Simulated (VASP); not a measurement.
# TaRu (P4/mmm) in VASP: further runs

One crystal, TaRu, is run at these levels: PBEsol; tasks: single point, relaxation of cell and atoms.

All numbers are computed with VASP 6.6.1; they aren't measurements. Logs are shortened: lines on timing, memory, paths and dates and some standing lists are left out, and cuts for length are marked.

## (1) The structure

It takes space group P4/mmm (No. 123, tetragonal). The conventional cell has a = 3.056 Å, b = 3.056 Å, c = 3.423 Å, α = 90.00°, β = 90.00°, γ = 90.00°. Ta (site symmetry 4/mmm) has 8 Ru at 2.76 Å and 4 Ta at 3.06 Å as nearest neighbours. Around Ru (site symmetry 4/mmm) lie 8 Ta at 2.76 Å and 4 Ru at 3.06 Å.

## (2) Single point, PBEsol (relaxed again under DFT PBEsol, scalar-relativistic, plane waves, PAW)

INCAR reads:

```
SYSTEM = TaRu
PREC     = Accurate       ! precision mode
ENCUT    = 520            ! plane-wave cutoff, eV
EDIFF    = 1E-6           ! SCF threshold, eV
ISMEAR   = 0              ! smearing method
SIGMA    = 0.1            ! smearing width, eV
LREAL    = .FALSE.        ! projectors in reciprocal space
LASPH    = .TRUE.         ! aspherical terms in the spheres
NELM     = 100            ! most SCF steps
ALGO     = Fast           ! electronic algorithm
ISIF     = 2              ! what is computed and relaxed
LWAVE    = .FALSE.        ! write WAVECAR
LCHARG   = .FALSE.        ! write CHGCAR
GGA      = PS             ! functional
NBANDS   = 20             ! bands
```

KPOINTS reads:

```
Automatic mesh
0
G
  14 14 12
  0 0 0
```

POSCAR reads:

```
TaRu
1.0
    3.0236914490      0.0000000000      0.0000000000
    0.0000000000      3.0236914490      0.0000000000
    0.0000000000      0.0000000000      3.3866316554
Ta Ru
1 1
Direct
    0.5000000000      0.5000000000      0.5000000000
    0.0000000000      0.0000000000      0.0000000000
```

Potentials or basis: VASP PAW PBE potentials, release 64 (Ta_pv, Ru_pv).

Started as:

```
$ cat potpaw_PBE.64/Ta_pv/POTCAR potpaw_PBE.64/Ru_pv/POTCAR > POTCAR
$ mpirun -np 1 vasp_std > vasp.out
```

OUTCAR:

```text
SYSTEM = TaRu
   PREC = Accurate
   ENCUT = 520
   EDIFF = 1E-6
   ISMEAR = 0
   LREAL = .FALSE.
   LASPH = .TRUE.
   NELM = 100
   ISIF = 2
   GGA = PS

 ion  position               nearest neighbor table
   1  0.500  0.500  0.500-   2 2.73   2 2.73   2 2.73   2 2.73   2 2.73   2 2.73   2 2.73   2 2.73

   2  0.000  0.000  0.000-   1 2.73   1 2.73   1 2.73   1 2.73   1 2.73   1 2.73   1 2.73   1 2.73

  LATTYP: Found a simple tetragonal cell.
 ALAT       =     3.0236914490
 C/A-ratio  =     1.1200321569

  Lattice vectors:

 A1 = (   3.0236914490,   0.0000000000,   0.0000000000)
 A2 = (   0.0000000000,   3.0236914490,   0.0000000000)
 A3 = (   0.0000000000,   0.0000000000,   3.3866316554)

Analysis of symmetry for initial positions (statically):
=====================================================================
 Subroutine PRICEL returns:
 Original cell was already a primitive cell.

 Routine SETGRP: Setting up the symmetry group for a
 simple tetragonal supercell.

 Subroutine GETGRP returns: Found 16 space group operations
 (whereof 16 operations were pure point group operations)
 out of a pool of 16 trial point group operations.

The static configuration has the point symmetry D_4h.

Analysis of symmetry for dynamics (positions and initial velocities):
=====================================================================
 Subroutine PRICEL returns:
 Original cell was already a primitive cell.

 Routine SETGRP: Setting up the symmetry group for a
 simple tetragonal supercell.

 Subroutine GETGRP returns: Found 16 space group operations
 (whereof 16 operations were pure point group operations)
 out of a pool of 16 trial point group operations.

The dynamic configuration has the point symmetry D_4h.

 Subroutine INISYM returns: Found 16 space group operations
 (whereof 16 operations are pure point group operations),
 and found     1 'primitive' translations

----------------------------------------------------------------------------------------

                                     Primitive cell

  volume of cell :      30.9630

  direct lattice vectors                    reciprocal lattice vectors
     3.023691449  0.000000000  0.000000000     0.330721576  0.000000000  0.000000000
     0.000000000  3.023691449  0.000000000     0.000000000  0.330721576  0.000000000
     0.000000000  0.000000000  3.386631655     0.000000000  0.000000000  0.295278643

  length of vectors
     3.023691449  3.023691449  3.386631655     0.330721576  0.330721576  0.295278643

  position of ions in fractional coordinates (direct lattice)
     0.500000000  0.500000000  0.500000000
     0.000000000  0.000000000  0.000000000

  ion indices of the primitive-cell ions
   primitive index   ion index
                 1           1
                 2           2

----------------------------------------------------------------------------------------

 KPOINTS: Automatic mesh

Automatic generation of k-mesh.
 Grid dimensions read from file:
 generate k-points for:   14   14   12

 Generating k-lattice:

  Cartesian coordinates                     Fractional coordinates (reciprocal lattice)
     0.023622970  0.000000000  0.000000000     0.071428571  0.000000000  0.000000000
     0.000000000  0.023622970  0.000000000     0.000000000  0.071428571  0.000000000
     0.000000000  0.000000000  0.024606554     0.000000000  0.000000000  0.083333333

  Length of vectors
     0.023622970  0.023622970  0.024606554

  Shift w.r.t. Gamma in fractional coordinates (k-lattice)
     0.000000000  0.000000000  0.000000000

 Subroutine IBZKPT returns following result:
 ===========================================

 Found    252 irreducible k-points:

 Following reciprocal coordinates:
            Coordinates               Weight
  0.000000  0.000000  0.000000      1.000000
  0.071429  0.000000  0.000000      4.000000
  0.142857  0.000000  0.000000      4.000000
  0.214286  0.000000  0.000000      4.000000
  0.285714  0.000000  0.000000      4.000000
  0.357143  0.000000  0.000000      4.000000
[... 16 lines left out ...]
  0.285714  0.214286  0.000000      8.000000
  0.357143  0.214286  0.000000      8.000000
 [... further k-points ...]
   k-points           NKPTS =    252   k-points in BZ     NKDIM =    252   number of bands    NBANDS=     20
   number of dos      NEDOS =    301   number of ions     NIONS =      2
   total plane-waves  NPLWV =  16128
   dimension x,y,z NGX =    24 NGY =   24 NGZ =   28
   dimension x,y,z NGXF=    48 NGYF=   48 NGZF=   56
   ions per type =               1   1
   NGX,Y,Z   is equivalent  to a cutoff of  13.20, 13.20, 13.74 a.u.
   NGXF,Y,Z  is equivalent  to a cutoff of  26.39, 26.39, 27.49 a.u.
 SYSTEM =  TaRu
   PREC   = accura    normal or accurate (medium, high low for compatibility)
   ISTART =      0    job   : 0-new  1-cont  2-samecut
   ICHARG =      2    charge: 1-file 2-atom 10-const
   ISPIN  =      1    spin polarized calculation?
   LNONCOLLINEAR =      F non collinear calculations
   LSORBIT =      F    spin-orbit coupling
   LASPH  =      T    aspherical Exc in radial PAW
   ENCUT  =  520.0 eV  38.22 Ry    6.18 a.u.   5.62  5.62  6.30*2*pi/ulx,y,z
   NELM   =    100;   NELMIN=  2; NELMDL= -5     # of ELM steps
   EDIFF  = 0.1E-05   stopping-criterion for ELM
   LREAL  =      F    real-space projection
   EDIFFG = 0.1E-04   stopping-criterion for IOM
   NSW    =      0    number of steps for IOM
   IBRION =     -1    ionic relax: 0-MD 1-quasi-New 2-CG
   NFREE  =      0    steps in history (QN), initial steepest desc. (CG)
   ISIF   =      2    stress and relaxation
   ISYM   =      2    0-nonsym 1-usesym 2-fastsym
   POTIM  = 0.5000    time-step for ionic-motion
   TEBEG  =    0.0;   TEEND  =   0.0 temperature during run
   PSTRESS=    0.0 pullay stress
   NELECT =      25.0000    total number of electrons
   NUPDOWN=      -1.0000    fix difference up-down
   EMIN   =  10.00;   EMAX   =-10.00  energy-range for DOS
   EFERMI =   0.00;   METHOD = LEGACY
   ISMEAR =     0;   SIGMA  =   0.10  broadening in eV -4-tet -1-fermi 0-gaus
   EFERMI_NEDOS =   21; number of points for ismear=-14 and -15
   IALGO  =     68    algorithm
   IMIX   =      4    mixing-type and parameters
     AMIX     =   0.40;   BMIX     =  1.00
     AMIX_MAG =   1.60;   BMIX_MAG =  1.00
  volume/ion in A,a.u.               =      15.48       104.47
  Fermi-wavevector in a.u.,A,eV,Ry     =   1.524429  2.880753 31.618358  2.323884
  Thomas-Fermi vector in A             =   2.632737
   LORBIT       =      0    0 simple, 1 ext, 2 COOP (PROOUT), +10 PAW based schemes
   GGA     = PS    functional components
   LHFCALC =     F    Hartree Fock is set to
   AEXX    =    0.0000 exact exchange contribution
   IVDW    =     0    specifies the selected vdW correction
   LEPSILON=     F    determine dielectric tensor
   LRPA    =     F    only Hartree local field effects (RPA)
 non-spin polarized calculation
 RMM-DIIS sequential band-by-band and
 Gauss-broadening in eV      SIGMA  =   0.10
  energy-cutoff  :      520.00
  volume of cell :       30.96
 maximum number of plane-waves:       850
 NGX is ok and might be reduce to    24
   NGX = 11   NGY = 11   NGZ = 13

 number of electron      25.0000002 magnetization

 Free energy of the ion-electron system (eV)
  ---------------------------------------------------
  ext. energy  EPLUGINS =         0.00000000
  ---------------------------------------------------
  free energy    TOTEN  =       -23.30505112 eV

  energy without entropy =      -23.29733129  energy(sigma->0) =      -23.30119120

 E-fermi :   9.4155     XC(G=0): -13.5148

 val. band max:        9.4071233591   @ k =   0.1429   0.1429   0.4167
 cond. band min:       9.4241626630   @ k =   0.5000   0.4286   0.1667
 fundamental gap:      0.0170393039
 Fermi energy:         9.4155254865

 k-point     1 :       0.0000    0.0000    0.0000
  band No.  band energies     occupation
      1     -33.4748      2.00000
      2     -33.4217      2.00000
      3     -33.4217      2.00000
      4     -25.3224      2.00000
      5     -25.1671      2.00000
      6     -25.1671      2.00000
[... 12 lines left out ...]
     19      19.0437      0.00000
     20      19.0437      0.00000

 k-point     2 :       0.0714    0.0000    0.0000
  band No.  band energies     occupation
      1     -33.4731      2.00000
      2     -33.4302      2.00000
      3     -33.4205      2.00000
      4     -25.3223      2.00000
      5     -25.1940      2.00000
      6     -25.1661      2.00000
[... 12 lines left out ...]
     19      18.6069      0.00000
     20      19.5343      0.00000

 k-point     3 :       0.1429    0.0000    0.0000
  band No.  band energies     occupation
      1     -33.4684      2.00000
      2     -33.4539      2.00000
      3     -33.4171      2.00000
      4     -25.3220      2.00000
      5     -25.2687      2.00000
      6     -25.1634      2.00000
[... 12 lines left out ...]
     19      18.3354      0.00000
     20      20.7264      0.00000

 k-point     4 :       0.2143    0.0000    0.0000
  band No.  band energies     occupation
      1     -33.4880      2.00000
      2     -33.4615      2.00000
      3     -33.4122      2.00000
      4     -25.3750      2.00000
      5     -25.3215      2.00000
      6     -25.1594      2.00000
[... 12 lines left out ...]
     19      19.9907      0.00000
     20      19.9925      0.00000

 k-point     5 :       0.2857    0.0000    0.0000
  band No.  band energies     occupation
      1     -33.5257      2.00000
      2     -33.4539      2.00000
      3     -33.4068      2.00000
      4     -25.4909      2.00000
      5     -25.3210      2.00000
      6     -25.1550      2.00000
[... 12 lines left out ...]
     19      19.9422      0.00000
     20      21.7051      0.00000
[... 353 lines left out ...]
      6     -25.2309      2.00000
[... 12 lines left out ...]
     19      19.9419      0.00000
     20      23.0449      0.00000

 k-point    22 :       0.2143    0.2143    0.0000
  band No.  band energies     occupation
      1     -33.4887      2.00000
      2     -33.4767      2.00000
      3     -33.4504      2.00000
      4     -25.3744      2.00000
      5     -25.3314      2.00000
      6     -25.3125      2.00000
[... 12 lines left out ...]
     19      19.8120      0.00000
     20      21.2003      0.00000

 k-point    23 :       0.2857    0.2143    0.0000
  band No.  band energies     occupation
      1     -33.5235      2.00000
      2     -33.4789      2.00000
      3     -33.4441      2.00000
      4     -25.4645      2.00000
      5     -25.3367      2.00000
      6     -25.3074      2.00000
[... 12 lines left out ...]
     19      20.5006      0.00000
     20      22.2112      0.00000

 k-point    24 :       0.3571    0.2143    0.0000
  band No.  band energies     occupation
      1     -33.5588      2.00000
      2     -33.4768      2.00000
      3     -33.4383      2.00000
      4     -25.5577      2.00000
      5     -25.3278      2.00000
      6     -25.3027      2.00000
[... 12 lines left out ...]
     19      19.9402      0.00000
     20      21.3123      0.00000

 [... further k-points ...]

------------------------ aborting loop because EDIFF is reached ----------------------------------------

  FORCE on cell =-STRESS in cart. coord.  units (eV):
  Direction    XX          YY          ZZ          XY          YZ          ZX
  --------------------------------------------------------------------------------------
  -------------------------------------------------------------------------------------
  Total        0.0293262      0.0293262      0.0379330      0.0000000      0.0000000      0.0000000
  in kB        1.5174830      1.5174830      1.9628391      0.0000000      0.0000000      0.0000000
  external PRESSURE =       1.6659350 kB  Pullay stress =       0.0000000 kB

 VOLUME and BASIS-vectors are now :
 -----------------------------------------------------------------------------
  energy-cutoff  :      520.00
  volume of cell :       30.96
      direct lattice vectors                 reciprocal lattice vectors
     3.023691449  0.000000000  0.000000000     0.330721576  0.000000000  0.000000000
     0.000000000  3.023691449  0.000000000     0.000000000  0.330721576  0.000000000
     0.000000000  0.000000000  3.386631655     0.000000000  0.000000000  0.295278643

 POSITION                                       TOTAL-FORCE (eV/Angst)
 -----------------------------------------------------------------------------------
      1.51185      1.51185      1.69332         0.000000      0.000000      0.000000
      0.00000      0.00000      0.00000         0.000000      0.000000      0.000000
 -----------------------------------------------------------------------------------
    total drift:                                0.000000      0.000000     -0.000000

  FREE ENERGIE OF THE ION-ELECTRON SYSTEM (eV)
  ---------------------------------------------------
  free  energy   TOTEN  =       -23.3050511241 eV

  energy  without entropy=      -23.2973312852  energy(sigma->0) =      -23.30119120
```

It took 50 s on 1 thread of Intel Xeon 6975P-C (Granite Rapids), shared host; peak memory 0.26 GiB.

What came out:

| Quantity | Value |
| --- | --- |
| Free energy | -23.3051 eV |
| Pressure | 0.2 GPa |
| Band gap on the k mesh | none (metal or under the smearing width) |

Levels at points of the mesh, in eV from the Fermi level:
```
           k point  band 10  band 11  band 12  band 13  band 14  band 15
(0.00, 0.00, 0.00)    -2.38    -2.38    -1.43     0.42     1.90     4.49
(0.50, 0.00, 0.00)    -2.63    -2.09    -1.97    -1.17    -0.73     0.53
(0.50, 0.50, 0.00)    -4.67     0.36     1.28     1.51     1.51     3.18
(0.00, 0.00, 0.50)    -2.60    -1.77    -1.77    -0.76     0.04     0.90
(0.50, 0.00, 0.50)    -3.45    -0.88     0.61     0.67     0.71     1.07
(0.50, 0.50, 0.50)    -3.30    -2.57    -2.57    -0.33     0.40     3.80
```

Caveat: the PAW data sets were made with another functional, which shifts forces and pressure a little. Spin-orbit coupling is left out, which matters for the levels of Ta.

(Continued in part 2 of 2.)
